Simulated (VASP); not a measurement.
# Cs3Bi (Fm-3m) in VASP: a series of runs

Runs on Cs3Bi. Level: LDA. Tasks: single point, relaxation of cell and atoms.

Program: VASP 6.6.1. These are calculated values, not measurements. Logs are shortened: lines on timing, memory, paths and dates and some standing lists are left out, and cuts for length are marked.

### Step 1. The cell of the first run

It takes space group Fm-3m (No. 225, cubic). The conventional cell has a = 8.954 Å, b = 8.954 Å, c = 8.954 Å, α = 90.00°, β = 90.00°, γ = 90.00°. Within 5.1 Å of Cs (site symmetry -43m) lie 10 Cs at 3.88 to 4.48 Å and 4 Bi at 3.88 Å. Cs (site symmetry m-3m) has 8 Cs at 3.88 Å and 6 Bi at 4.48 Å within 5.1 Å. Within 5.1 Å of Bi (site symmetry m-3m) lie 14 Cs at 3.88 to 4.48 Å.

### Step 2. Single point, LDA

Contents of INCAR:

```
PREC = Accurate
ENCUT = 520
EDIFF = 1E-6
ISMEAR = -1
SIGMA = 0.05
LREAL = False
LASPH = True
NELM = 80
ALGO = Normal
ISIF = 2
LWAVE = False
LCHARG = False
NBANDS = 29
```

Contents of KPOINTS:

```
regular mesh
0
Gamma
  7 7 7
```

Contents of POSCAR:

```
Cs3Bi
1.0
    0.0000000000      4.4771955450      4.4771955450
    4.4771955450      0.0000000000      4.4771955450
    4.4771955450      4.4771955450      0.0000000000
Cs Bi
3 1
Direct
    0.2500000000      0.2500000000      0.2500000000
    0.7500000000      0.7500000000      0.7500000000
    0.5000000000      0.5000000000      0.5000000000
    0.0000000000      0.0000000000      0.0000000000
```

Potentials or basis: VASP PAW LDA potentials, release 64 (Cs_sv, Bi_d).

On the command line:

```bash
cat potpaw_LDA.64/Cs_sv/POTCAR potpaw_LDA.64/Bi_d/POTCAR > POTCAR
mpirun -np 1 vasp_std > vasp.out
```

OUTCAR:

```text
PREC = Accurate
   ENCUT = 520
   EDIFF = 1E-6
   ISMEAR = -1
   LREAL = False
   LASPH = True
   NELM = 80
   ISIF = 2

 ion  position               nearest neighbor table
   1  0.250  0.250  0.250-
   2  0.750  0.750  0.750-
   3  0.500  0.500  0.500-
   4  0.000  0.000  0.000-

  LATTYP: Found a face centered cubic cell.
 ALAT       =     8.9543910900

  Lattice vectors:

 A1 = (   0.0000000000,   4.4771955450,   4.4771955450)
 A2 = (   4.4771955450,   0.0000000000,   4.4771955450)
 A3 = (   4.4771955450,   4.4771955450,   0.0000000000)

Analysis of symmetry for initial positions (statically):
=====================================================================
 Subroutine PRICEL returns:
 Original cell was already a primitive cell.

 Routine SETGRP: Setting up the symmetry group for a
 face centered cubic supercell.

 Subroutine GETGRP returns: Found 48 space group operations
 (whereof 48 operations were pure point group operations)
 out of a pool of 48 trial point group operations.

The static configuration has the point symmetry O_h .

Analysis of symmetry for dynamics (positions and initial velocities):
=====================================================================
 Subroutine PRICEL returns:
 Original cell was already a primitive cell.

 Routine SETGRP: Setting up the symmetry group for a
 face centered cubic supercell.

 Subroutine GETGRP returns: Found 48 space group operations
 (whereof 48 operations were pure point group operations)
 out of a pool of 48 trial point group operations.

The dynamic configuration has the point symmetry O_h .

 Subroutine INISYM returns: Found 48 space group operations
 (whereof 48 operations are pure point group operations),
 and found     1 'primitive' translations

----------------------------------------------------------------------------------------

                                     Primitive cell

  volume of cell :     179.4933

  direct lattice vectors                    reciprocal lattice vectors
     0.000000000  4.477195545  4.477195545    -0.111677052  0.111677052  0.111677052
     4.477195545  0.000000000  4.477195545     0.111677052 -0.111677052  0.111677052
     4.477195545  4.477195545  0.000000000     0.111677052  0.111677052 -0.111677052

  length of vectors
     6.331710661  6.331710661  6.331710661     0.193430328  0.193430328  0.193430328

  position of ions in fractional coordinates (direct lattice)
     0.250000000  0.250000000  0.250000000
     0.750000000  0.750000000  0.750000000
     0.500000000  0.500000000  0.500000000
     0.000000000  0.000000000  0.000000000

  ion indices of the primitive-cell ions
   primitive index   ion index
                 1           1
                 2           2
                 3           3
                 4           4

----------------------------------------------------------------------------------------

 KPOINTS: regular mesh

Automatic generation of k-mesh.
 Grid dimensions read from file:
 generate k-points for:    7    7    7

 Generating k-lattice:

  Cartesian coordinates                     Fractional coordinates (reciprocal lattice)
    -0.015953865  0.015953865  0.015953865     0.142857143  0.000000000  0.000000000
     0.015953865 -0.015953865  0.015953865     0.000000000  0.142857143  0.000000000
     0.015953865  0.015953865 -0.015953865     0.000000000  0.000000000  0.142857143

  Length of vectors
     0.027632904  0.027632904  0.027632904

  Shift w.r.t. Gamma in fractional coordinates (k-lattice)
     0.000000000  0.000000000  0.000000000

 Subroutine IBZKPT returns following result:
 ===========================================

 Found     20 irreducible k-points:

 Following reciprocal coordinates:
            Coordinates               Weight
  0.000000  0.000000  0.000000      1.000000
  0.142857  0.000000  0.000000      8.000000
  0.285714  0.000000  0.000000      8.000000
  0.428571  0.000000  0.000000      8.000000
  0.142857  0.142857  0.000000      6.000000
  0.285714  0.142857  0.000000     24.000000
[... 12 lines left out ...]
 -0.428571  0.428571  0.142857     24.000000
 -0.285714  0.428571  0.142857     24.000000
   k-points           NKPTS =     20   k-points in BZ     NKDIM =     20   number of bands    NBANDS=     29
   number of dos      NEDOS =    301   number of ions     NIONS =      4
   total plane-waves  NPLWV = 110592
   dimension x,y,z NGX =    48 NGY =   48 NGZ =   48
   dimension x,y,z NGXF=    96 NGYF=   96 NGZF=   96
   ions per type =               3   1
   NGX,Y,Z   is equivalent  to a cutoff of  12.60, 12.60, 12.60 a.u.
   NGXF,Y,Z  is equivalent  to a cutoff of  25.21, 25.21, 25.21 a.u.
 SYSTEM =  unknown system
   PREC   = accura    normal or accurate (medium, high low for compatibility)
   ISTART =      0    job   : 0-new  1-cont  2-samecut
   ICHARG =      2    charge: 1-file 2-atom 10-const
   ISPIN  =      1    spin polarized calculation?
   LNONCOLLINEAR =      F non collinear calculations
   LSORBIT =      F    spin-orbit coupling
   LASPH  =      T    aspherical Exc in radial PAW
   ENCUT  =  520.0 eV  38.22 Ry    6.18 a.u.  11.77 11.77 11.77*2*pi/ulx,y,z
   NELM   =     80;   NELMIN=  2; NELMDL= -5     # of ELM steps
   EDIFF  = 0.1E-05   stopping-criterion for ELM
   LREAL  =      F    real-space projection
   EDIFFG = 0.1E-04   stopping-criterion for IOM
   NSW    =      0    number of steps for IOM
   IBRION =     -1    ionic relax: 0-MD 1-quasi-New 2-CG
   NFREE  =      0    steps in history (QN), initial steepest desc. (CG)
   ISIF   =      2    stress and relaxation
   ISYM   =      2    0-nonsym 1-usesym 2-fastsym
   POTIM  = 0.5000    time-step for ionic-motion
   TEBEG  =    0.0;   TEEND  =   0.0 temperature during run
   PSTRESS=    0.0 pullay stress
   NELECT =      42.0000    total number of electrons
   NUPDOWN=      -1.0000    fix difference up-down
   EMIN   =  10.00;   EMAX   =-10.00  energy-range for DOS
   EFERMI =   0.00;   METHOD = LEGACY
   ISMEAR =    -1;   SIGMA  =   0.05  broadening in eV -4-tet -1-fermi 0-gaus
   EFERMI_NEDOS =   21; number of points for ismear=-14 and -15
   IALGO  =     38    algorithm
   IMIX   =      4    mixing-type and parameters
     AMIX     =   0.40;   BMIX     =  1.00
     AMIX_MAG =   1.60;   BMIX_MAG =  1.00
  volume/ion in A,a.u.               =      44.87       302.82
  Fermi-wavevector in a.u.,A,eV,Ry     =   1.008808  1.906371 13.846563  1.017694
  Thomas-Fermi vector in A             =   2.141698
   LORBIT       =      0    0 simple, 1 ext, 2 COOP (PROOUT), +10 PAW based schemes
   GGA     = CA    functional components
   LHFCALC =     F    Hartree Fock is set to
   AEXX    =    0.0000 exact exchange contribution
   IVDW    =     0    specifies the selected vdW correction
   LEPSILON=     F    determine dielectric tensor
   LRPA    =     F    only Hartree local field effects (RPA)
 non-spin polarized calculation
  energy-cutoff  :      520.00
  volume of cell :      179.49
 maximum number of plane-waves:      4909
   NGX = 23   NGY = 23   NGZ = 23

 number of electron      42.0000003 magnetization

 Free energy of the ion-electron system (eV)
  ---------------------------------------------------
  ext. energy  EPLUGINS =         0.00000000
  ---------------------------------------------------
  free energy    TOTEN  =        -9.36597006 eV

  energy without entropy =       -9.36591277  energy(sigma->0) =       -9.36594142

 E-fermi :   3.4119     XC(G=0):  -8.5766

 val. band max:        3.0525119697   @ k =   0.4286   0.4286   0.0000
 cond. band min:       3.6262870439   @ k =   0.0000   0.0000   0.0000
 fundamental gap:      0.5737750742
 Fermi energy:         3.4119403143

 k-point     1 :       0.0000    0.0000    0.0000
  band No.  band energies     occupation
      1     -20.2845      2.00000
      2     -19.4150      2.00000
      3     -19.3688      2.00000
      4     -17.8672      2.00000
      5     -17.8672      2.00000
      6     -17.8672      2.00000
[... 21 lines left out ...]
     28       8.4591      0.00000
     29       8.4600      0.00000

 k-point     2 :       0.1429    0.0000    0.0000
  band No.  band energies     occupation
      1     -20.2791      2.00000
      2     -19.4169      2.00000
      3     -19.3736      2.00000
      4     -17.8672      2.00000
      5     -17.8672      2.00000
      6     -17.8666      2.00000
[... 21 lines left out ...]
     28       7.7917      0.00000
     29       8.0850      0.00000

 k-point     3 :       0.2857    0.0000    0.0000
  band No.  band energies     occupation
      1     -20.2669      2.00000
      2     -19.4197      2.00000
      3     -19.3862      2.00000
      4     -17.8671      2.00000
      5     -17.8671      2.00000
      6     -17.8653      2.00000
[... 21 lines left out ...]
     28       7.1589      0.00000
     29       7.4644      0.00000

 k-point     4 :       0.4286    0.0000    0.0000
  band No.  band energies     occupation
      1     -20.2569      2.00000
      2     -19.4186      2.00000
      3     -19.4000      2.00000
      4     -17.8670      2.00000
      5     -17.8670      2.00000
      6     -17.8644      2.00000
[... 21 lines left out ...]
     28       6.5755      0.00000
     29       7.0259      0.00000

 k-point     5 :       0.1429    0.1429    0.0000
  band No.  band energies     occupation
      1     -20.2773      2.00000
      2     -19.4179      2.00000
      3     -19.3749      2.00000
      4     -17.8671      2.00000
      5     -17.8671      2.00000
      6     -17.8665      2.00000
[... 21 lines left out ...]
     28       7.7222      0.00000
     29       7.8887      0.00000
[... 382 lines left out ...]
     28       6.7113      0.00000
     29       7.2773      0.00000

 k-point    18 :      -0.4286    0.2857    0.1429
  band No.  band energies     occupation
      1     -20.2507      2.00000
      2     -19.4191      2.00000
      3     -19.4072      2.00000
      4     -17.8669      2.00000
      5     -17.8660      2.00000
      6     -17.8648      2.00000
[... 21 lines left out ...]
     28       6.8042      0.00000
     29       6.9072      0.00000

 k-point    19 :      -0.4286    0.4286    0.1429
  band No.  band energies     occupation
      1     -20.2475      2.00000
      2     -19.4251      2.00000
      3     -19.4052      2.00000
      4     -17.8669      2.00000
      5     -17.8663      2.00000
      6     -17.8642      2.00000
[... 21 lines left out ...]
     28       6.7487      0.00000
     29       7.1756      0.00000

 k-point    20 :      -0.2857    0.4286    0.1429
  band No.  band energies     occupation
      1     -20.2467      2.00000
      2     -19.4179      2.00000
      3     -19.4134      2.00000
      4     -17.8669      2.00000
      5     -17.8655      2.00000
      6     -17.8649      2.00000
[... 21 lines left out ...]
     28       6.7288      0.00000
     29       7.0506      0.00000

------------------------ aborting loop because EDIFF is reached ----------------------------------------

  FORCE on cell =-STRESS in cart. coord.  units (eV):
  Direction    XX          YY          ZZ          XY          YZ          ZX
  --------------------------------------------------------------------------------------
  -------------------------------------------------------------------------------------
  Total        0.0337238      0.0337238      0.0337238      0.0000000      0.0000000     -0.0000000
  in kB        0.3010220      0.3010220      0.3010220      0.0000000      0.0000000     -0.0000000
  external PRESSURE =       0.3010220 kB  Pullay stress =       0.0000000 kB

 VOLUME and BASIS-vectors are now :
 -----------------------------------------------------------------------------
  energy-cutoff  :      520.00
  volume of cell :      179.49
      direct lattice vectors                 reciprocal lattice vectors
     0.000000000  4.477195545  4.477195545    -0.111677052  0.111677052  0.111677052
     4.477195545  0.000000000  4.477195545     0.111677052 -0.111677052  0.111677052
     4.477195545  4.477195545  0.000000000     0.111677052  0.111677052 -0.111677052

 POSITION                                       TOTAL-FORCE (eV/Angst)
 -----------------------------------------------------------------------------------
      2.23860      2.23860      2.23860        -0.000000     -0.000000     -0.000000
      6.71579      6.71579      6.71579         0.000000      0.000000      0.000000
      4.47720      4.47720      4.47720         0.000000     -0.000000      0.000000
      0.00000      0.00000      0.00000         0.000000     -0.000000      0.000000
 -----------------------------------------------------------------------------------
    total drift:                               -0.000000     -0.000000     -0.000000

  FREE ENERGIE OF THE ION-ELECTRON SYSTEM (eV)
  ---------------------------------------------------
  free  energy   TOTEN  =        -9.3659700584 eV

  energy  without entropy=       -9.3659127718  energy(sigma->0) =       -9.36594142
```

Run time: 85 s. Hardware: 1 thread of Intel Xeon Platinum 8488C (Sapphire Rapids), shared host; peak memory 0.3 GiB.

What came out:

```
Free energy            : -9.3660 eV
Pressure               : 0.0 GPa
Band gap on the k mesh : 0.57 eV (least direct gap 1.07 eV)
```

Levels at points of the mesh, in eV from the valence-band top:
```tsv
k point	band 17	band 18	band 19	band 20	band 21	band 22	band 23	band 24	band 25	band 26
(0.00, 0.00, 0.00)	-9.03	-9.03	-0.50	-0.50	-0.50	0.57	0.92	0.92	3.31	3.31
```

Caveat: spin-orbit coupling is left out, which moves the levels of the heavy elements; an odd mesh through Γ misses points on the zone boundary, where band edges can lie.

### Step 3. Relaxation of cell and atoms, LDA

This run uses another cell than the first one, of 51.80 Å³/atom.

Contents of INCAR:

```
SYSTEM = Cs3Bi
PREC = Accurate ; ENCUT = 600
EDIFF = 1E-6 ; ISMEAR = -1
SIGMA = 0.05 ; LREAL = .False.
LASPH = .True. ; NELM = 80
ALGO = Normal ; ISIF = 3
LWAVE = .False. ; LCHARG = .False.
GGA = CA ; IBRION = 2
NSW = 80 ; EDIFFG = -0.01
```

Contents of KPOINTS:

```
regular mesh
0
Gamma
  7 7 7
  0 0 0
```

Contents of POSCAR:

```
Cs3Bi
1.0
    0.0000000000      4.6965938000      4.6965938000
    4.6965938000      0.0000000000      4.6965938000
    4.6965938000      4.6965938000      0.0000000000
Cs Bi
3 1
Direct
    0.2500000000      0.2500000000      0.2500000000
    0.7500000000      0.7500000000      0.7500000000
    0.5000000000      0.5000000000      0.5000000000
    0.0000000000      0.0000000000      0.0000000000
```

Potentials or basis: VASP PAW LDA potentials, release 64 (Cs_sv, Bi_d).

On the command line:

```bash
cat potpaw_LDA.64/Cs_sv/POTCAR potpaw_LDA.64/Bi_d/POTCAR > POTCAR
mpirun -np 1 vasp_std > vasp.out
```

Run time: 4.7 min. Hardware: 1 thread of Intel Xeon Platinum 8488C (Sapphire Rapids), shared host; peak memory 0.38 GiB.

It converged, with:

```
Free energy                           : -9.3668 eV
Relaxed volume                        : 45.04 Å³/atom
Relaxed cell                          : a = 6.339 Å, b = 6.339 Å, c = 6.339 Å, α = 60.00°, β = 60.00°, γ = 60.00°
Space group after relaxing (to 0.1 Å) : Fm-3m (No. 225)
Energy gained by relaxing             : 31.8 meV/atom
Ionic steps                           : 3
Pressure after relaxing               : 0.0 GPa
Band gap on the k mesh                : 0.56 eV (least direct gap 1.05 eV)
```

The path:
| step | energy change (eV) | largest force (eV/Å) | pressure (GPa) | volume (Å³) |
| --- | --- | --- | --- | --- |
| 1 | 0.0000 | 0.0000 | -1.31 | 207.19 |
| 2 | -0.0857 | 0.0000 | -0.87 | 194.72 |
| 3 | -0.1271 | 0.0000 | -0.01 | 180.15 |

Final structure:
```
Cs Bi
1.0
     0.00000    4.48268    4.48268
     4.48268    0.00000    4.48268
     4.48268    4.48268    0.00000
Cs Bi
3 1
Direct
  0.25000 0.25000 0.25000
  0.75000 0.75000 0.75000
  0.50000 0.50000 0.50000
  0.00000 0.00000 0.00000
```

Levels at points of the mesh, in eV from the valence-band top:
| k point | band 19 | band 20 | band 21 | band 22 | band 23 | band 24 |
| --- | --- | --- | --- | --- | --- | --- |
| (0.00, 0.00, 0.00) | -0.49 | -0.49 | -0.49 | 0.56 | 0.93 | 0.93 |

Caveat: spin-orbit coupling is left out, which moves the levels of the heavy elements; an odd mesh through Γ misses points on the zone boundary, where band edges can lie.
